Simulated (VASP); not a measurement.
# PbSe: convergence, density of states

PbSe, Fm-3m (no. 225), 2 atoms in the cell. PBE; PAW potentials Pb_d, Se (PBE set). VASP 6.6.1.

Wanted: density of states by 0.5 eV bins within 8 %.

What the run is for: density of states; Accuracy asked: standard; k mesh of the density: 6 × 6 × 6.

POSCAR:
```
PbSe
1.0
    0.0000000000      3.0606500000      3.0606500000
    3.0606500000      0.0000000000      3.0606500000
    3.0606500000      3.0606500000      0.0000000000
Pb Se
1 1
Direct
    0.0000000000      0.0000000000      0.0000000000
    0.5000000000      0.5000000000      0.5000000000
```

The series start from Plane-wave cutoff (eV): 280; k-point mesh: 10 × 10 × 10; Energy points (NEDOS): 2001; Occupations for the DOS: ISMEAR=-5; Electronic threshold (eV): 1e-6; Precision mode (PREC): Accurate. Each series keeps the choices made before it, and each single choice may use up half of a tolerance. Times cover all steps of a run.

## Plane-wave cutoff (eV)

| Plane-wave cutoff (eV) | Density of states by 0.5 eV bins, largest deviation against the largest value | Time (s) |
|---|---|---|
| 190 | 1.9 % | 7.5 |
| 240 | 0.54 % | 9.0 |
| 280 | 0.45 % | 9.6 |
| 310 | 0.28 % | 17 |
| 380 | 0.031 % | 19 |
| 480 (reference) | 0 % | 22 |

Chosen: 190, the loosest value from which every tighter one stays within half of the tolerance.

## k-point mesh

| k-point mesh | Density of states by 0.5 eV bins, largest deviation against the largest value | Time (s) |
|---|---|---|
| 4 × 4 × 4 | 51 % | 5.2 |
| 6 × 6 × 6 | 28 % | 5.7 |
| 7 × 7 × 7 | 37 % | 5.8 |
| 9 × 9 × 9 | 25 % | 7.0 |
| 10 × 10 × 10 | 5 % | 7.5 |
| 12 × 12 × 12 | 2.7 % | 9.5 |
| 15 × 15 × 15 | 10 % | 13 |
| 18 × 18 × 18 (reference) | 0 % | 18 |

Chosen: 18 × 18 × 18; the next looser run is off by more than half of the tolerance, so convergence isn't shown beyond this value.

## Energy points (NEDOS)

| Energy points (NEDOS) | Density of states by 0.5 eV bins, largest deviation against the largest value | Time (s) |
|---|---|---|
| 301 | 0.88 % | 17 |
| 501 | 0.94 % | 17 |
| 1001 | 0.31 % | 17 |
| 2001 | 0.082 % | 18 |
| 4001 (reference) | 0 % | 18 |

Chosen: 301.

## Occupations for the DOS

| Occupations for the DOS | Density of states by 0.5 eV bins, largest deviation against the largest value | Time (s) |
|---|---|---|
| ISMEAR=-5 | 0 % | 17 |
| ISMEAR=-4 | 0 % | 18 |
| ISMEAR=0 SIGMA=0.05 | 4.3 % | 18 |
| ISMEAR=0 SIGMA=0.1 | 5 % | 18 |
| ISMEAR=-15 SIGMA=0.025 | 0 % | 18 |

Chosen: ISMEAR=-5; no other choice that stays within half of the tolerance saves 30 % of the time.

## Electronic threshold (eV)

| Electronic threshold (eV) | Density of states by 0.5 eV bins, largest deviation against the largest value | Time (s) |
|---|---|---|
| 0.001 | 0.45 % | 15 |
| 0.0001 | 0.041 % | 15 |
| 1e-5 | 0.021 % | 15 |
| 1e-6 (reference) | 0 % | 17 |

Chosen: 0.001.

## Precision mode (PREC)

| Precision mode (PREC) | Density of states by 0.5 eV bins, largest deviation against the largest value | Time (s) |
|---|---|---|
| Normal | 0.021 % | 8.0 |
| Accurate (reference) | 0 % | 15 |

Chosen: Normal.

## All choices together

| Input | Density of states by 0.5 eV bins, largest deviation against the largest value | Time (s) |
|---|---|---|
| the program's defaults but for cutoff and precision (naive) | 32 % | 5.3 |
| chosen settings | 2 % | 8.0 |
| reference settings throughout | 0 % | 53 |

The chosen settings stay within the tolerance of the reference run, but the reference itself isn't shown to be converged in: k-point mesh.

## The input

INCAR.step1:
```
GGA      = PE             # functional
ISMEAR   = 0              # smearing method
SIGMA    = 0.03           # smearing width, eV
LWAVE    = F              # write WAVECAR
LCHARG   = T              # write CHGCAR
NBANDS   = 26             # bands
PREC     = Normal         # precision mode
LASPH    = T              # aspherical terms in the spheres
LREAL    = F              # projectors in reciprocal space
ALGO     = Normal         # electronic algorithm
EDIFF    = 0.001          # SCF threshold, eV
NELM     = 120            # most SCF steps
GGA_COMPAT= F            
ENCUT    = 190            # plane-wave cutoff, eV
EFERMI   = MIDGAP        
```

INCAR.step2, as INCAR.step1 but for:
```
- ISMEAR = 0
- SIGMA = 0.03
- LCHARG = T
+ ISMEAR = -5
+ LCHARG = F
+ NEDOS = 301
+ LORBIT = 11
+ EMIN = -8.793
+ EMAX = 13.207
+ ICHARG = 11
```

KPOINTS.step1:
```
k-points
0
Gamma
  6 6 6
```

KPOINTS.step2:
```
Automatic mesh
0
Gamma
  18 18 18
  0 0 0
```

Commands (each step's output is kept before the next begins):
```
cat potpaw_PBE.64/Pb_d/POTCAR potpaw_PBE.64/Se/POTCAR > POTCAR
cp INCAR.step1 INCAR
cp KPOINTS.step1 KPOINTS
mpirun -np 1 vasp_std > vasp.out
cp INCAR.step2 INCAR
cp KPOINTS.step2 KPOINTS
mpirun -np 1 vasp_std > vasp.out
```

Limits: Spin-orbit coupling is off, though it shifts bands of the heavy elements by a tenth of an eV or more.

The chosen input took VASP 6.6.1 8.0 s on 1 core (Intel Xeon 6975P-C (Granite Rapids)), a shared host.

## An input that fails: broad smearing on a coarse energy grid

It runs to its end, but against the unchanged starting input it is off by 19 % in the density of states by 0.5 eV bins.

Changes against the starting input:
```
(step 2)
- ISMEAR = -5
- NELM = 120
- NEDOS = 2001
+ ISMEAR = 0
+ NELM = 65
+ NEDOS = 301
+ SIGMA = 0.5
```
